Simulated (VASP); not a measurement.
# BaCuGe (P-6m2) in VASP: further runs

BaCuGe is run at these levels: PBEsol; tasks: single point.

All numbers are computed with VASP 6.6.1; they aren't measurements. Logs are shortened: lines on timing, memory, paths and dates and some standing lists are left out, and cuts for length are marked.

### 1 The cell of the first run

Symmetry: P-6m2, No. 187, hexagonal system. The conventional cell has a = 4.148 Å, b = 4.148 Å, c = 4.943 Å, α = 90.00°, β = 90.00°, γ = 120.00°. Within 4.5 Å of Ba (site symmetry -6m2) lie 6 Cu at 3.44 Å and 6 Ge at 3.44 Å and 6 Ba at 4.15 Å. Within 3.2 Å of Cu (site symmetry -6m2) lie 3 Ge at 2.39 Å. Ge (site symmetry -6m2) has 3 Cu at 2.39 Å within 3.2 Å.

### 2 Single point, PBEsol

Input file INCAR:

```
  PREC = Accurate
  ENCUT = 520
  EDIFF = 1E-7
  ISMEAR = -1
  SIGMA = 0.15
  LREAL = F
  LASPH = T
  NELM = 100
  ALGO = Normal
  ISIF = 2
  LWAVE = F
  LCHARG = T
  GGA = PS
  LELF = T
  LVHAR = T
  NBANDS = 24
```

Input file KPOINTS:

```
regular mesh
0
Gamma
  8 8 6
```

Input file POSCAR:

```
BaCuGe
1.0
    4.1478810519      0.0000000000      0.0000000000
   -2.0739405259      3.5921716482      0.0000000000
    0.0000000000      0.0000000000      4.9425017115
Ba Cu Ge
1 1 1
Direct
    0.0000000000      0.0000000000      0.0000000000
    0.3333333333      0.6666666667      0.5000000000
    0.6666666667      0.3333333333      0.5000000000
```

Potentials or basis: VASP PAW PBE potentials, release 64 (Ba_sv, Cu, Ge_d).

The run is started by

```bash
$ cat potpaw_PBE.64/Ba_sv/POTCAR potpaw_PBE.64/Cu/POTCAR potpaw_PBE.64/Ge_d/POTCAR > POTCAR
$ mpirun -np 1 vasp_std > vasp.out
```

OUTCAR:

```text
PREC = Accurate
   ENCUT = 520
   EDIFF = 1E-7
   ISMEAR = -1
   LREAL = F
   LASPH = T
   NELM = 100
   ISIF = 2
   GGA = PS

 ion  position               nearest neighbor table
   1  0.000  0.000  0.000-   2 3.44   3 3.44   2 3.44   3 3.44   3 3.44   3 3.44   2 3.44   2 3.44
                             3 3.44   3 3.44   2 3.44   2 3.44
   2  0.333  0.667  0.500-   3 2.39   3 2.39   3 2.39   1 3.44   1 3.44   1 3.44   1 3.44   1 3.44
                             1 3.44
   3  0.667  0.333  0.500-   2 2.39   2 2.39   2 2.39   1 3.44   1 3.44   1 3.44   1 3.44   1 3.44
                             1 3.44

  LATTYP: Found a hexagonal cell.
 ALAT       =     4.1478810519
 C/A-ratio  =     1.1915726728

  Lattice vectors:

 A1 = (   4.1478810519,   0.0000000000,   0.0000000000)
 A2 = (  -2.0739405259,   3.5921716482,   0.0000000000)
 A3 = (   0.0000000000,   0.0000000000,   4.9425017115)

Analysis of symmetry for initial positions (statically):
=====================================================================
 Subroutine PRICEL returns:
 Original cell was already a primitive cell.

 Routine SETGRP: Setting up the symmetry group for a
 hexagonal supercell.

 Subroutine GETGRP returns: Found 12 space group operations
 (whereof 12 operations were pure point group operations)
 out of a pool of 24 trial point group operations.

The static configuration has the point symmetry D_3h.

Analysis of symmetry for dynamics (positions and initial velocities):
=====================================================================
 Subroutine PRICEL returns:
 Original cell was already a primitive cell.

 Routine SETGRP: Setting up the symmetry group for a
 hexagonal supercell.

 Subroutine GETGRP returns: Found 12 space group operations
 (whereof 12 operations were pure point group operations)
 out of a pool of 24 trial point group operations.

The dynamic configuration has the point symmetry D_3h.

 Subroutine INISYM returns: Found 12 space group operations
 (whereof 12 operations are pure point group operations),
 and found     1 'primitive' translations

----------------------------------------------------------------------------------------

                                     Primitive cell

  volume of cell :      73.6428

  direct lattice vectors                    reciprocal lattice vectors
     4.147881052  0.000000000  0.000000000     0.241086952  0.139191567  0.000000000
    -2.073940526  3.592171648  0.000000000     0.000000000  0.278383134  0.000000000
     0.000000000  0.000000000  4.942501712     0.000000000  0.000000000  0.202326688

  length of vectors
     4.147881052  4.147882165  4.942501712     0.278383208  0.278383134  0.202326688

  position of ions in fractional coordinates (direct lattice)
     0.000000000  0.000000000  0.000000000
     0.333333333  0.666666667  0.500000000
     0.666666667  0.333333333  0.500000000

  ion indices of the primitive-cell ions
   primitive index   ion index
                 1           1
                 2           2
                 3           3

----------------------------------------------------------------------------------------

 KPOINTS: regular mesh

Automatic generation of k-mesh.
 Grid dimensions read from file:
 generate k-points for:    8    8    6

 Generating k-lattice:

  Cartesian coordinates                     Fractional coordinates (reciprocal lattice)
     0.030135869  0.017398946  0.000000000     0.125000000 -0.000000000  0.000000000
     0.000000000  0.034797892  0.000000000     0.000000000  0.125000000  0.000000000
     0.000000000  0.000000000  0.033721115     0.000000000  0.000000000  0.166666667

  Length of vectors
     0.034797901  0.034797892  0.033721115

  Shift w.r.t. Gamma in fractional coordinates (k-lattice)
     0.000000000  0.000000000  0.000000000

 Subroutine IBZKPT returns following result:
 ===========================================

 Found     40 irreducible k-points:

 Following reciprocal coordinates:
            Coordinates               Weight
  0.000000  0.000000  0.000000      1.000000
  0.125000  0.000000  0.000000      6.000000
  0.250000  0.000000  0.000000      6.000000
  0.375000  0.000000  0.000000      6.000000
  0.500000  0.000000  0.000000      3.000000
  0.125000  0.125000  0.000000      6.000000
[... 16 lines left out ...]
  0.250000  0.000000  0.333333     12.000000
  0.375000  0.000000  0.333333     12.000000
 [... further k-points ...]
   k-points           NKPTS =     40   k-points in BZ     NKDIM =     40   number of bands    NBANDS=     24
   number of dos      NEDOS =    301   number of ions     NIONS =      3
   total plane-waves  NPLWV =  40960
   dimension x,y,z NGX =    32 NGY =   32 NGZ =   40
   dimension x,y,z NGXF=    64 NGYF=   64 NGZF=   80
   ions per type =               1   1   1
   NGX,Y,Z   is equivalent  to a cutoff of  12.83, 12.83, 13.45 a.u.
   NGXF,Y,Z  is equivalent  to a cutoff of  25.65, 25.65, 26.91 a.u.
 SYSTEM =  unknown system
   PREC   = accura    normal or accurate (medium, high low for compatibility)
   ISTART =      0    job   : 0-new  1-cont  2-samecut
   ICHARG =      2    charge: 1-file 2-atom 10-const
   ISPIN  =      1    spin polarized calculation?
   LNONCOLLINEAR =      F non collinear calculations
   LSORBIT =      F    spin-orbit coupling
   LASPH  =      T    aspherical Exc in radial PAW
   ENCUT  =  520.0 eV  38.22 Ry    6.18 a.u.   7.71  7.71  9.19*2*pi/ulx,y,z
   NELM   =    100;   NELMIN=  2; NELMDL= -5     # of ELM steps
   EDIFF  = 0.1E-06   stopping-criterion for ELM
   LREAL  =      F    real-space projection
   EDIFFG = 0.1E-05   stopping-criterion for IOM
   NSW    =      0    number of steps for IOM
   IBRION =     -1    ionic relax: 0-MD 1-quasi-New 2-CG
   NFREE  =      0    steps in history (QN), initial steepest desc. (CG)
   ISIF   =      2    stress and relaxation
   ISYM   =      2    0-nonsym 1-usesym 2-fastsym
   POTIM  = 0.5000    time-step for ionic-motion
   TEBEG  =    0.0;   TEEND  =   0.0 temperature during run
   PSTRESS=    0.0 pullay stress
   NELECT =      35.0000    total number of electrons
   NUPDOWN=      -1.0000    fix difference up-down
   EMIN   =  10.00;   EMAX   =-10.00  energy-range for DOS
   EFERMI =   0.00;   METHOD = LEGACY
   ISMEAR =    -1;   SIGMA  =   0.15  broadening in eV -4-tet -1-fermi 0-gaus
   EFERMI_NEDOS =   21; number of points for ismear=-14 and -15
   IALGO  =     38    algorithm
   IMIX   =      4    mixing-type and parameters
     AMIX     =   0.40;   BMIX     =  1.00
     AMIX_MAG =   1.60;   BMIX_MAG =  1.00
  volume/ion in A,a.u.               =      24.55       165.66
  Fermi-wavevector in a.u.,A,eV,Ry     =   1.277578  2.414272 22.207507  1.632206
  Thomas-Fermi vector in A             =   2.410170
   LORBIT       =      0    0 simple, 1 ext, 2 COOP (PROOUT), +10 PAW based schemes
   GGA     = PS    functional components
   LHFCALC =     F    Hartree Fock is set to
   AEXX    =    0.0000 exact exchange contribution
   IVDW    =     0    specifies the selected vdW correction
   LEPSILON=     F    determine dielectric tensor
   LRPA    =     F    only Hartree local field effects (RPA)
 non-spin polarized calculation
  energy-cutoff  :      520.00
  volume of cell :       73.64
 maximum number of plane-waves:      2016
 NGX is ok and might be reduce to    32
   NGX = 15   NGY = 15   NGZ = 19

 number of electron      35.0000027 magnetization

 Free energy of the ion-electron system (eV)
  ---------------------------------------------------
  ext. energy  EPLUGINS =         0.00000000
  ---------------------------------------------------
  free energy    TOTEN  =       -12.48864692 eV

  energy without entropy =      -12.36534002  energy(sigma->0) =      -12.42699347

 E-fermi :   4.0332     XC(G=0): -10.1329

 val. band max:        4.0005241788   @ k =   0.1250   0.0000   0.0000
 cond. band min:       4.0742251709   @ k =   0.3750   0.0000   0.1667
 fundamental gap:      0.0737009921
 Fermi energy:         4.0332183721

 k-point     1 :       0.0000    0.0000    0.0000
  band No.  band energies     occupation
      1     -23.4956      2.00000
      2     -19.5581      2.00000
      3     -19.5581      2.00000
      4     -19.5397      2.00000
      5     -19.5338      2.00000
      6     -19.5338      2.00000
[... 16 lines left out ...]
     23       8.8604      0.00000
     24       8.8604      0.00000

 k-point     2 :       0.1250    0.0000    0.0000
  band No.  band energies     occupation
      1     -23.4844      2.00000
      2     -19.5585      2.00000
      3     -19.5577      2.00000
      4     -19.5393      2.00000
      5     -19.5341      2.00000
      6     -19.5339      2.00000
[... 16 lines left out ...]
     23       8.7213      0.00000
     24       9.0105      0.00000

 k-point     3 :       0.2500    0.0000    0.0000
  band No.  band energies     occupation
      1     -23.4571      2.00000
      2     -19.5594      2.00000
      3     -19.5567      2.00000
      4     -19.5382      2.00000
      5     -19.5349      2.00000
      6     -19.5341      2.00000
[... 16 lines left out ...]
     23       8.6351      0.00000
     24       8.6738      0.00000

 k-point     4 :       0.3750    0.0000    0.0000
  band No.  band energies     occupation
      1     -23.4295      2.00000
      2     -19.5602      2.00000
      3     -19.5557      2.00000
      4     -19.5372      2.00000
      5     -19.5356      2.00000
      6     -19.5343      2.00000
[... 16 lines left out ...]
     23       8.7600      0.00000
     24       9.5932      0.00000

 k-point     5 :       0.5000    0.0000    0.0000
  band No.  band energies     occupation
      1     -23.4180      2.00000
      2     -19.5606      2.00000
      3     -19.5553      2.00000
      4     -19.5367      2.00000
      5     -19.5359      2.00000
      6     -19.5344      2.00000
[... 16 lines left out ...]
     23       9.6676      0.00000
     24      10.3006      0.00000

 k-point     6 :       0.1250    0.1250    0.0000
  band No.  band energies     occupation
      1     -23.4651      2.00000
      2     -19.5590      2.00000
      3     -19.5571      2.00000
      4     -19.5385      2.00000
      5     -19.5346      2.00000
      6     -19.5341      2.00000
[... 16 lines left out ...]
     23       9.1320      0.00000
     24       9.5138      0.00000
[... 379 lines left out ...]
 k-point    21 :       0.0000    0.0000    0.3333
  band No.  band energies     occupation
      1     -23.4903      2.00000
      2     -19.5581      2.00000
      3     -19.5581      2.00000
      4     -19.5395      2.00000
      5     -19.5340      2.00000
      6     -19.5340      2.00000
[... 16 lines left out ...]
     23       7.8897      0.00000
     24       7.8897      0.00000

 k-point    22 :       0.1250    0.0000    0.3333
  band No.  band energies     occupation
      1     -23.4794      2.00000
      2     -19.5585      2.00000
      3     -19.5577      2.00000
      4     -19.5391      2.00000
      5     -19.5341      2.00000
      6     -19.5341      2.00000
[... 16 lines left out ...]
     23       8.7314      0.00000
     24       9.0761      0.00000

 k-point    23 :       0.2500    0.0000    0.3333
  band No.  band energies     occupation
      1     -23.4528      2.00000
      2     -19.5595      2.00000
      3     -19.5567      2.00000
      4     -19.5379      2.00000
      5     -19.5344      2.00000
      6     -19.5342      2.00000
[... 16 lines left out ...]
     23       9.8266      0.00000
     24       9.8755      0.00000

 k-point    24 :       0.3750    0.0000    0.3333
  band No.  band energies     occupation
      1     -23.4260      2.00000
      2     -19.5605      2.00000
      3     -19.5557      2.00000
      4     -19.5368      2.00000
      5     -19.5346      2.00000
      6     -19.5344      2.00000
[... 16 lines left out ...]
     23       9.7495      0.00000
     24      10.3505      0.00000

 [... further k-points ...]

------------------------ aborting loop because EDIFF is reached ----------------------------------------

  FORCE on cell =-STRESS in cart. coord.  units (eV):
  Direction    XX          YY          ZZ          XY          YZ          ZX
  --------------------------------------------------------------------------------------
  -------------------------------------------------------------------------------------
  Total        1.0545619      1.0545627      0.2085958      0.0000000     -0.0000000     -0.0000000
  in kB       22.9431195     22.9431359      4.5382246      0.0000000     -0.0000000     -0.0000000
  external PRESSURE =      16.8081600 kB  Pullay stress =       0.0000000 kB

 VOLUME and BASIS-vectors are now :
 -----------------------------------------------------------------------------
  energy-cutoff  :      520.00
  volume of cell :       73.64
      direct lattice vectors                 reciprocal lattice vectors
     4.147881052  0.000000000  0.000000000     0.241086952  0.139191567  0.000000000
    -2.073940526  3.592171648  0.000000000     0.000000000  0.278383134  0.000000000
     0.000000000  0.000000000  4.942501712     0.000000000  0.000000000  0.202326688

 POSITION                                       TOTAL-FORCE (eV/Angst)
 -----------------------------------------------------------------------------------
      0.00000      0.00000      0.00000         0.000000      0.000000      0.000000
     -0.00000      2.39478      2.47125         0.000000     -0.000000      0.000000
      2.07394      1.19739      2.47125        -0.000000     -0.000000      0.000000
 -----------------------------------------------------------------------------------
    total drift:                                0.000004      0.000006      0.000000

  FREE ENERGIE OF THE ION-ELECTRON SYSTEM (eV)
  ---------------------------------------------------
  free  energy   TOTEN  =       -12.4886469192 eV

  energy  without entropy=      -12.3653400208  energy(sigma->0) =      -12.42699347
```

Run time: 100 s. Hardware: 1 thread of Intel Xeon 8259CL, shared host; peak memory 0.25 GiB.

What came out:

- Free energy: -12.4886 eV
- Pressure: 1.7 GPa
- Band gap on the k mesh: zero (an odd number of electrons rules out a gap without spin polarisation)

Stress tensor (GPa, compression positive):
```
2.29 0.00 0.00
0.00 2.29 0.00
0.00 0.00 0.45
```

Caveat: the PAW data sets were made with another functional, which shifts forces and pressure a little; spin-orbit coupling is left out, which moves the levels of the heavy elements.

### 3 Single point, PBEsol

This run uses another cell than the first one, of 25.07 Å³/atom.

Input file INCAR:

```
SYSTEM = BaCuGe
ALGO = Normal
EDIFF = 1E-7
ENCUT = 520
GGA = PS
ISIF = 2
ISMEAR = -1
LASPH = .True.
LCHARG = .True.
LELF = .True.
LREAL = .False.
LVHAR = .True.
LWAVE = .False.
NBANDS = 24
NELM = 60
PREC = Accurate
SIGMA = 0.15
```

Input file KPOINTS:

```
k-points
0
Gamma
  8 8 6
  0 0 0
```

Input file POSCAR:

```
BaCuGe
1.0
    4.1770924442      0.0000000000      0.0000000000
   -2.0885462221      3.6174694652      0.0000000000
    0.0000000000      0.0000000000      4.9773092084
Ba Cu Ge
1 1 1
Direct
    0.0000000000      0.0000000000      0.0000000000
    0.3333333333      0.6666666667      0.5000000000
    0.6666666667      0.3333333333      0.5000000000
```

Potentials or basis: VASP PAW PBE potentials, release 64 (Ba_sv, Cu, Ge_d).

The run is started by

```bash
$ cat potpaw_PBE.64/Ba_sv/POTCAR potpaw_PBE.64/Cu/POTCAR potpaw_PBE.64/Ge_d/POTCAR > POTCAR
$ mpirun -np 1 vasp_std > vasp.out
```

Run time: 1.8 min. Hardware: 1 thread of Intel Xeon 8259CL, shared host; peak memory 0.25 GiB.

The run converged. Its results:

```yaml
Free_energy: -12.4994 eV
Pressure: 0.5 GPa
Band_gap_on_the_k_mesh: zero (an odd number of electrons rules out a gap without spin polarisation)
```

Stress tensor (GPa, compression positive):
```
 1.00  0.00  0.00
 0.00  1.00  0.00
 0.00  0.00 -0.59
```

Levels at points of the mesh, in eV from the Fermi level:
```
           k point  band 16  band 17  band 18  band 19  band 20  band 21
(0.00, 0.00, 0.00)    -0.25     0.44     0.99     0.99     2.56     4.64
(0.50, 0.00, 0.00)    -2.72    -0.67     0.09     0.68     3.30     4.03
(0.00, 0.00, 0.50)    -2.69     1.93     1.93     2.64     2.83     2.83
(0.50, 0.00, 0.50)    -2.69    -0.76    -0.66     0.89     3.66     4.41
```

Caveat: the PAW data sets were made with another functional, which shifts forces and pressure a little; spin-orbit coupling is left out, which moves the levels of the heavy elements.
